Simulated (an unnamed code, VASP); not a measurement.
# Ni (Nickel) in two plane-wave programs

Wanted: the spread between two codes on one cell, functional and k mesh. The cell is taken from a series of runs on this material, whose earlier steps may have relaxed, scaled, displaced or heated it; both programs get it as it stands.

Method: plane waves, with VASP 6.6.1 beside it; PBE, spin-orbit coupling, in the unnamed code.

**1. The structure**

It takes space group Fm-3m (No. 225, cubic). Conventional cell: a = 3.524 Å, b = 3.524 Å, c = 3.524 Å, α = 90.00°, β = 90.00°, γ = 90.00°. Ni has 12 Ni at 2.49 Å nearest.

**2. The unnamed code: single point, PBE, spin-orbit coupling, pair 1**

Unnamed-code runs on norm-conserving files, of PseudoDojo where its log says so.

A single point takes one fixed geometry, so differences don't come from the geometry; what else differs is listed under the comparison.

The input, input.yaml:

```yaml
crystal:
  lattice:
    - [0.0, 1.761935, 1.761935]
    - [1.761935, 0.0, 1.761935]
    - [1.761935, 1.761935, 0.0]
  atoms:
    - { symbol: Ni, position: [0.0, 0.0, 0.0], spin: 1.0, spin_axis: [0.0, 0.0, 1.0] }
kpoints:
  mp_grid: { grid: [10, 10, 10] }
  band_path:
    path:
      - [0.0, 0.0, 0.0]
      - [0.5, 0.0, 0.5]
      - [0.625, 0.25, 0.625]
      - [0.375, 0.375, 0.75]
      - [0.0, 0.0, 0.0]
      - [0.5, 0.5, 0.5]
    npoints: 15
scf:
  occupations: { method: fermi_dirac, width: 0.05 }
  n_extra_bands: 10
  max_iter: 120
hamiltonian:
  xc: pbe
  pseudopotentials: { kind: nc_fr }
magnetization:
  noncollinear: true
  spin_orbit: true
basis:
  ecutwfc: 1070.0
output:
  write_bands: true
  eigenvalues: true
checkpoint:
  write: ck
```

Launch:

```console
> dft run input.yaml --threads 2 --pin off --max-ram 5120MiB --backend cpu --events-out ev --progress --plain --runs-dir out
```

Numbers of over 12 decimals in the logs are rounded to 6 here.

The log of the run:

```text
Warning: basis.ecutwfc = 1070 eV is below the records' recommended 1333.357926 eV, and the density's cutoff is lower with it unless basis.ecutrho_ratio is high enough to keep the records' density cutoff: compare with a run at a higher cutoff
scf.n_extra_bands = 10 over 18 filled bands (N_el = 18.0): the run solves 28 bands
Engine: dft, aarch64-unknown-linux-gnu
Pseudopotentials: kind: nc_fr
Pseudopotential: Ni, nc_fr, valence charge 18, recommended cutoff 1333.357926 eV (normal), Ni.nc_fr.paw (PseudoDojo's, or run here from an input of PseudoDojo's: the run reads no file of this project's for it)
Functional definition: PBE
  parameter kappa = 0.804
  parameter beta = 0.066725
  exchange = pbe_x(kappa = kappa, mu = beta*pi^2/3)
  correlation = pbe_c(beta = beta)
Crystal: 1 atoms, lattice volume = 10.940 Å³
Basis set: ecut = 1070 eV, 893 PW (Γ)
Bands: 28, of which v1, the nominal top of the filled ones, is band 18 counted from 1 (17 counted from 0)
Symmetry: 8 space group operations + 8 with time reversal
Magnetic group: BNS 139.537 (UNI 1197), of the structure as read, at distance tolerance 2.2e-5 Å
k-points: 102 of 1000 (time reversal used)
Projection manifold: j_resolved (fully-relativistic pseudo-atomic orbitals)
Non-local potential: Ni, projectors of the file, l = 0: 2, l = 1: 4, l = 2: 4
Initial density: superposition of atomic densities (chi_scale 0.1, normalization cell)
Starting moments: Σ|m| = 1 μB on 1 of 1 site
Initial wavefunctions: pseudopotential atomic-orbital guess
Functional: x = pbe(κ = 0.804, μ = 0.219515), c = pbe(β = 0.066725)
iter 1 solved again at ethr=2.48e-4 eV; its pass at ethr=3.10e-3 eV (dr2=4.46e-2 eV) is discarded
SCF iter   1: F=—  HF=-4565.065562 eV  |F-HF|=—  |Δ(HF+E_count)|=         —  Δρ=8.85e-2  dr2=4.39e-2  dr2_m=1.96e-1  ethr=2.48e-4  |M|=7.27e-1 ∫|m|=7.61e-1 μB  |m|>n=0.0e0 m-floor=0.0e0 τ_xc=0.0e0 mc-row=0.0e0  β_m=0.30  ⟨swp⟩=2.4  Hψ=19820  notcnv=0
preconditioner: auto → none  [metal: Δε(μ)=0.010 eV  Ē_g=16.818 eV  σ=0.050 eV  W_gap=0.05  n_scr=0 (ndim 8)  ℏωp=35.5 eV  f_vac=0.000  D(μ)=1.75/eV (n_scr^D=26)]
SCF iter   2: F=—  HF=-4565.072874 eV  |F-HF|=—  |Δ(HF+E_count)|=   7.31e-3  Δρ=6.31e-2  dr2=1.29e-2  dr2_m=9.98e-2  ethr=2.44e-4  |M|=7.28e-1 ∫|m|=7.74e-1 μB  |m|>n=0.0e0 m-floor=0.0e0 τ_xc=2.2e-4 mc-row=0.0e0  β_m=0.30  ⟨swp⟩=2.0  Hψ=3731  notcnv=0
SCF iter   3: F=—  HF=-4565.078722 eV  |F-HF|=—  |Δ(HF+E_count)|=   5.85e-3  Δρ=4.51e-2  dr2=3.49e-3  dr2_m=5.10e-2  ethr=7.19e-5  |M|=7.26e-1 ∫|m|=7.81e-1 μB  |m|>n=0.0e0 m-floor=0.0e0 τ_xc=4.0e-4 mc-row=0.0e0  β_m=0.30  ⟨swp⟩=2.0  Hψ=3846  notcnv=0  defer=45
SCF iter   4: F=—  HF=-4565.082909 eV  |F-HF|=—  |Δ(HF+E_count)|=   4.19e-3  Δρ=3.21e-2  dr2=1.05e-4  dr2_m=2.59e-2  ethr=1.94e-5  |M|=7.26e-1 ∫|m|=7.88e-1 μB  |m|>n=0.0e0 m-floor=0.0e0 τ_xc=5.6e-4 mc-row=0.0e0  β_m=1.00  ⟨swp⟩=2.0  Hψ=5408  notcnv=0  defer=47
SCF iter   5: F=—  HF=-4565.089038 eV  |F-HF|=—  |Δ(HF+E_count)|=   6.13e-3  Δρ=5.77e-3  dr2=1.57e-4  dr2_m=8.55e-4  ethr=5.82e-7  |M|=7.22e-1 ∫|m|=8.06e-1 μB  |m|>n=0.0e0 m-floor=0.0e0 τ_xc=6.6e-4 mc-row=0.0e0  β_m=1.00  ⟨swp⟩=2.5  Hψ=5825  notcnv=0  defer=49
SCF iter   6: F=—  HF=-4565.089430 eV  |F-HF|=—  |Δ(HF+E_count)|=   3.91e-4  Δρ=2.30e-3  dr2=3.58e-5  dr2_m=1.48e-4  ethr=5.82e-7  |M|=7.23e-1 ∫|m|=8.14e-1 μB  |m|>n=0.0e0 m-floor=0.0e0 τ_xc=8.6e-4 mc-row=0.0e0  β_m=1.00  ⟨swp⟩=2.1  Hψ=4867  notcnv=0  defer=49
SCF iter   7: F=—  HF=-4565.089489 eV  |F-HF|=—  |Δ(HF+E_count)|=   5.97e-5  Δρ=2.38e-3  dr2=4.51e-5  dr2_m=3.13e-5  ethr=1.99e-7  |M|=7.23e-1 ∫|m|=8.16e-1 μB  |m|>n=0.0e0 m-floor=0.0e0 τ_xc=1.0e-3 mc-row=0.0e0  β_m=1.00  ⟨swp⟩=2.4  Hψ=4050  notcnv=0  defer=49
SCF iter   8: F=—  HF=-4565.089522 eV  |F-HF|=—  |Δ(HF+E_count)|=   3.28e-5  Δρ=4.37e-3  dr2=1.54e-4  dr2_m=1.14e-5  ethr=1.99e-7  |M|=7.24e-1 ∫|m|=8.17e-1 μB  |m|>n=0.0e0 m-floor=0.0e0 τ_xc=1.2e-3 mc-row=0.0e0  β_m=0.30  ⟨swp⟩=1.1  Hψ=2639  notcnv=0  defer=49
Mixer restart at iter 8: flushing history
spin-set hold released at iteration 8 (site moments contracting): the magnetisation degrees of freedom join the quasi-Newton model from the next iteration; the mixer history was flushed
SCF iter   9: F=—  HF=-4565.089505 eV  |F-HF|=—  |Δ(HF+E_count)|=   1.74e-5  Δρ=2.95e-3  dr2=6.88e-5  dr2_m=6.23e-6  ethr=1.99e-7  |M|=7.24e-1 ∫|m|=8.17e-1 μB  |m|>n=0.0e0 m-floor=0.0e0 τ_xc=1.3e-3 mc-row=0.0e0  β_m=0.60  ⟨swp⟩=1.0  Hψ=2626  notcnv=0  defer=49
SCF iter  10: F=—  HF=-4565.089497 eV  |F-HF|=—  |Δ(HF+E_count)|=   7.59e-6  Δρ=6.29e-4  dr2=2.39e-5  dr2_m=7.77e-7  ethr=1.99e-7  |M|=7.24e-1 ∫|m|=8.18e-1 μB  |m|>n=0.0e0 m-floor=0.0e0 τ_xc=1.6e-3 mc-row=0.0e0  β_m=0.45  ⟨swp⟩=2.5  Hψ=3934  notcnv=0  defer=49
SCF iter  11: F=—  HF=-4565.089492 eV  |F-HF|=—  |Δ(HF+E_count)|=   5.45e-6  Δρ=8.41e-5  dr2=1.70e-8  dr2_m=3.61e-7  ethr=5.56e-10  |M|=7.24e-1 ∫|m|=8.18e-1 μB  |m|>n=0.0e0 m-floor=0.0e0 τ_xc=1.6e-3 mc-row=0.0e0  β_m=0.72  ⟨swp⟩=5.7  Hψ=12766  notcnv=0
SCF iter  12: F=—  HF=-4565.089492 eV  |F-HF|=—  |Δ(HF+E_count)|=   1.13e-7  Δρ=3.03e-5  dr2=3.46e-9  dr2_m=4.25e-8  ethr=9.44e-11  |M|=7.24e-1 ∫|m|=8.18e-1 μB  |m|>n=0.0e0 m-floor=0.0e0 τ_xc=1.7e-3 mc-row=0.0e0  β_m=0.86  ⟨swp⟩=3.0  Hψ=6600  notcnv=0
SCF iter  13: F=-4565.089492 eV  HF=-4565.089492 eV  |F-HF|=6.64e-11  |Δ(HF+E_count)|=   1.46e-8  Δρ=2.72e-6  dr2=1.43e-11  dr2_m=1.94e-10  ethr=1.92e-11  |M|=7.24e-1 ∫|m|=8.18e-1 μB  |m|>n=0.0e0 m-floor=0.0e0 τ_xc=1.7e-3 mc-row=0.0e0  ⟨swp⟩=3.2  Hψ=7167  notcnv=0
SCF 1 converged in 13 iterations: F = -4565.089492 eV  dr2 = 1.43e-11
NSCF: frozen V_eff on 76 k-points
SCF converged after 13 iterations
Magnetization: |M| = 0.7236 μB,  M = (-0.0000, -0.0000, +0.7236) μB
Absolute magnetization: 0.8180 μB (∫|m|)
  site 0: m = (-0.0000, -0.0000, +0.7641) μB, |m| = 0.7641 μB  (R = 1.03 Å)
Free energy (F): -4565.089492 eV
Harris-Foulkes:  -4565.089492 eV  (|F-HF|=6.64e-11)
Internal energy: -4565.076596 eV  (E = F + TS)
E sigma→0 (E₀):  -4565.083044 eV
Entropy (-TS):   -0.012896 eV (-12.896 meV/atom)
Fermi energy:    18.504599 eV
--- Per-component energies (eV) ---
  E_band       = -279.662339
  E_kinetic    = 2147.893065
  E_local      = -3646.358718  (includes V_loc(G=0)·N_el)
  E_nonlocal   = -719.950643
  E_hartree    = 1271.248002
  E_xc         = -582.806857
  E_vxc        = -603.742143  (∫ρ·V_xc dr)
  E_ewald      = -3035.101444
  E_smearing   = -0.012896  (= −TS)
  E_closure    = -0.000000  (closes the sum)
  Σ components = -4565.089492   (vs F -4565.089492, Δ=0.00e0)
--- Band table (eV; the first three rows and the last of 102) ---
  k-point 0: bands = [... 14 lower, 16.8228, 16.8600, 17.1504, 17.1661, 17.8614, 17.8661, 41.8138, 41.9906, ... 6 higher]
  k-point 1: bands = [... 14 lower, 16.8575, 16.9335, 17.1196, 17.1459, 17.8243, 17.8399, 40.1952, 40.1966, ... 6 higher]
  k-point 2: bands = [... 14 lower, 16.9442, 17.0571, 17.1065, 17.1618, 17.8401, 17.8911, 35.2391, 35.3599, ... 6 higher]
  k-point 101: bands = [... 14 lower, 17.9289, 18.6072, 18.8655, 18.9770, 20.7722, 20.8333, 27.5688, 27.8548, ... 6 higher]
```

Elapsed: 23 s, on 2 threads of Arm Neoverse V2, shared host; peak memory 0.4 GiB.

**3. VASP: single point, PBE, spin-orbit coupling, pair 1**

The same cell, functional, mesh and smearing now go to VASP, with its own data sets.

Lines of VASP's logs that name or quote its potential files are left out.

The input, INCAR:

```
SYSTEM = Ni
PREC = Accurate
ENCUT = 520
EDIFF = 1E-06
NELM = 200
ISMEAR = -1
SIGMA = 0.05
LREAL = .FALSE.
ALGO = Normal
GGA = PE
LNONCOLLINEAR = .TRUE.
MAGMOM = 0 0 0.74
NBANDS = 22
GGA_COMPAT = .FALSE.
LASPH = .TRUE.
LSORBIT = .TRUE.
LORBMOM = .TRUE.
ISYM = -1
LMAXMIX = 4
LORBIT = 11
LWAVE = .FALSE.
LCHARG = .FALSE.
ISIF = 2
```

The input, POSCAR:

```
Ni
1.0
    0.0000000000      1.7619350000      1.7619350000
    1.7619350000      0.0000000000      1.7619350000
    1.7619350000      1.7619350000      0.0000000000
Ni
1
Direct
    0.0000000000      0.0000000000      0.0000000000
```

The input, KPOINTS:

```
Automatic mesh
0
Gamma
10 10 10
0 0 0
```

PAW data sets: Ni (PBE family, release 64).

Launch:

```console
> mpirun -np 1 vasp_ncl
```

The log of the run:

```text
[banner, memory and clock lines left out]
running    1 mpi-ranks, on    1 nodes
 distrk:  each k-point on    1 cores,    1 groups
 distr:  one band on    1 cores,    1 groups

 POSCAR found type information on POSCAR Ni
 POSCAR found :  1 types and       1 ions
 LDA part: xc-table for (Slater+PW92), standard interpolation
 POSCAR, INCAR and KPOINTS ok, starting setup
 FFT: planning ... GRIDC
 FFT: planning ... GRID_SOFT
 FFT: planning ... GRID
 WAVECAR not read
 entering main loop
       N       E                     dE             d eps       ncg     rms          rms(c)
DAV:   1     0.488637323582E+02    0.48864E+02   -0.43437E+03 48176   0.129E+03
DAV:   2    -0.336963238732E+01   -0.52233E+02   -0.47750E+02 46022   0.229E+02
DAV:   3    -0.647605054754E+01   -0.31064E+01   -0.29823E+01 49826   0.625E+01
DAV:   4    -0.651798245567E+01   -0.41932E-01   -0.41895E-01 50232   0.683E+00
DAV:   5    -0.651927245075E+01   -0.12900E-02   -0.12899E-02 50212   0.119E+00    0.992E+00
DAV:   6    -0.582583059077E+01    0.69344E+00   -0.33134E+00 53588   0.549E+01    0.606E+00
DAV:   7    -0.550624686481E+01    0.31958E+00   -0.73102E-01 53186   0.222E+01    0.201E+00
DAV:   8    -0.549239597362E+01    0.13851E-01   -0.92194E-03 60618   0.182E+00    0.103E+00
DAV:   9    -0.548958749977E+01    0.28085E-02   -0.39977E-03 48990   0.820E-01    0.277E-01
DAV:  10    -0.548906557454E+01    0.52193E-03   -0.36168E-03 46166   0.671E-01    0.106E-01
DAV:  11    -0.548902953902E+01    0.36036E-04   -0.32983E-03 45956   0.622E-01    0.727E-02
DAV:  12    -0.548907010772E+01   -0.40569E-04   -0.20032E-03 45704   0.479E-01    0.405E-02
DAV:  13    -0.548919913696E+01   -0.12903E-03   -0.32041E-03 45866   0.592E-01    0.521E-02
DAV:  14    -0.548911469840E+01    0.84439E-04   -0.20844E-03 45522   0.477E-01    0.358E-02
[...]
DAV:  20    -0.548894734155E+01    0.61571E-05   -0.36530E-04 45392   0.199E-01    0.892E-03
DAV:  21    -0.548894227383E+01    0.50677E-05   -0.17637E-04 45566   0.140E-01    0.903E-03
DAV:  22    -0.548893111561E+01    0.11158E-04   -0.10351E-04 45524   0.108E-01    0.490E-03
DAV:  23    -0.548893073792E+01    0.37769E-06   -0.53167E-05 45854   0.792E-02    0.426E-03
DAV:  24    -0.548892850317E+01    0.22348E-05   -0.34852E-05 45584   0.601E-02    0.297E-03
DAV:  25    -0.548892801816E+01    0.48501E-06   -0.22025E-05 45632   0.509E-02    0.206E-03
DAV:  26    -0.548892765865E+01    0.35951E-06   -0.10486E-05 45578   0.345E-02    0.163E-03
DAV:  27    -0.548892751491E+01    0.14374E-06   -0.57832E-06 45578   0.263E-02
   1 F= -.54889275E+01 E0= -.54821770E+01  d E =-.135010E-01  mag=    -0.0005    -0.0002     0.7082
```

From OUTCAR (step 3):

```text
ion  position               nearest neighbor table
   1  0.000  0.000  0.000-

 Found   1000 irreducible k-points:

   k-points           NKPTS =   1000   k-points in BZ     NKDIM =   1000   number of bands    NBANDS=     22

   dimension x,y,z NGX =    20 NGY =   20 NGZ =   20
   dimension x,y,z NGXF=    40 NGYF=   40 NGZF=   40

   ENCUT  =  520.0 eV  38.22 Ry    6.18 a.u.   4.63  4.63  4.63*2*pi/ulx,y,z

   NELECT =      10.0000    total number of electrons

 k-points in reciprocal lattice and weights: Automatic mesh
   0.00000000  0.00000000  0.00000000       0.001
   0.10000000  0.00000000  0.00000000       0.001
   0.20000000  0.00000000  0.00000000       0.001
   0.30000000  0.00000000  0.00000000       0.001
   0.40000000  0.00000000  0.00000000       0.001
   0.50000000  0.00000000  0.00000000       0.001
  -0.40000000  0.00000000  0.00000000       0.001
  -0.30000000  0.00000000  0.00000000       0.001
  -0.20000000  0.00000000  0.00000000       0.001
[...]
-0.20000000 -0.10000000 -0.10000000       0.001
  -0.10000000 -0.10000000 -0.10000000       0.001

 average (electrostatic) potential at core
       1 -82.0944

 E-fermi :   9.3108

 k-point     1 :       0.0000    0.0000    0.0000
  band No.  band energies     occupation
    ...
      8       7.6969      1.00000
      9       8.0130      1.00000
     10       8.0259      1.00000
     11       8.6582      1.00000
     12       8.6628      1.00000
     13      32.8216      0.00000
     14      32.9676      0.00000
     15      36.6320      0.00000
     16      36.6379      0.00000
     17      36.8533      0.00000
    ...

 k-point     2 :       0.1000    0.0000    0.0000
  band No.  band energies     occupation
    ...
      8       7.7677      1.00000
      9       7.9803      1.00000
     10       8.0030      1.00000
     11       8.6207      1.00000
     12       8.6365      1.00000
     13      31.1844      0.00000
     14      31.1984      0.00000
     15      34.1466      0.00000
     16      34.2183      0.00000
     17      35.9702      0.00000
    ...

 k-point     3 :       0.2000    0.0000    0.0000
  band No.  band energies     occupation
    ...
      8       7.8945      1.00000
      9       7.9671      1.00000
     10       8.0218      1.00000
     11       8.6439      1.00000
     12       8.6949      1.00000
     13      26.1727      0.00000
     14      26.3056      0.00000
     15      33.3685      0.00000
     16      33.4771      0.00000
     17      34.9575      0.00000
    ...

  Total       -0.0255567     -0.0255478     -0.0262037      0.0000123      0.0000078      0.0000065
  in kB       -3.7429665     -3.7416620     -3.8377182      0.0018083      0.0011369      0.0009476
  external PRESSURE =      -3.7741156 kB  Pullay stress =       0.0000000 kB

  energy-cutoff  :      520.00
  volume of cell :       10.94
      direct lattice vectors                 reciprocal lattice vectors
     0.000000000  1.761935000  1.761935000    -0.283778914  0.283778914  0.283778914
     1.761935000  0.000000000  1.761935000     0.283778914 -0.283778914  0.283778914
     1.761935000  1.761935000  0.000000000     0.283778914  0.283778914 -0.283778914

 POSITION                                       TOTAL-FORCE (eV/Angst)
 -----------------------------------------------------------------------------------
      0.00000      0.00000      0.00000         0.000006      0.000008     -0.000000
 -----------------------------------------------------------------------------------
    total drift:                                0.000006      0.000008     -0.000000

  FREE ENERGIE OF THE ION-ELECTRON SYSTEM (eV)
  ---------------------------------------------------
  free  energy   TOTEN  =        -5.4889275149 eV

  energy  without entropy=       -5.4754265199  energy(sigma->0) =       -5.48217702

 orbital moment (x)

 # of ion     p       d       tot
 ----------------------------------------
  1        -0.000  -0.000  -0.000
 ----------------------------------------
           -0.000  -0.000  -0.000

 orbital moment (y)

 orbital moment (z)

 # of ion     p       d       tot
 ----------------------------------------
  1         0.000   0.051   0.052
 ----------------------------------------
            0.000   0.051   0.052

 Spin-Orbit-Coupling matrix elements
 Ion:    1  E_soc:     -0.0183180

 total charge
# of ion       s       p       d       tot
------------------------------------------
    1        0.497   0.496   8.305   9.299

 magnetization (x)
# of ion       s       p       d       tot
------------------------------------------
    1        0.000   0.000  -0.000  -0.000

 magnetization (y)
# of ion       s       p       d       tot
------------------------------------------
    1        0.000   0.000  -0.000  -0.000

 magnetization (z)
# of ion       s       p       d       tot
------------------------------------------
    1       -0.004  -0.022   0.744   0.719

[... 3 further parts left out ...]
```

The run ends at a pressure of -0.38 GPa.

**4. Side by side**

Known differences besides the potentials themselves: VASP starts from the moments at which the unnamed code ended; spin-orbit coupling enters by fully relativistic files in the unnamed code and inside the spheres in VASP; the data sets hold 18 valence electrons in the unnamed code (on norm-conserving files, of PseudoDojo where its log says so) and 10 in VASP; the cutoff is 1070 eV in the unnamed code and 520 eV in VASP; site moments are counted in spheres of each program's own size; the unnamed code's log warns that its cutoff lies below the recommended one. Total energies have different zeros and are not compared.

The two programs side by side:

```csv
quantity,unnamed code,VASP,difference
"moment on Ni1, size (μB)",0.74,0.72,+0.02
```

(Continued in part 2 of 2.)

[Lines on the potential files, build, host, timing and source positions are cut from VASP's logs without a mark.]

[Logs are printed without paths, hosts, clocks, repeated set-up lines and the standing remarks that a program may print on its own settings, such as how far it seeks lower states.]

[Hosts, paths, dates, database ids (printed as entryN), source tags and the programs' standing remarks are cut or masked in the printed files.]

[VASP runs that did not converge can be left out without a line of their own.]
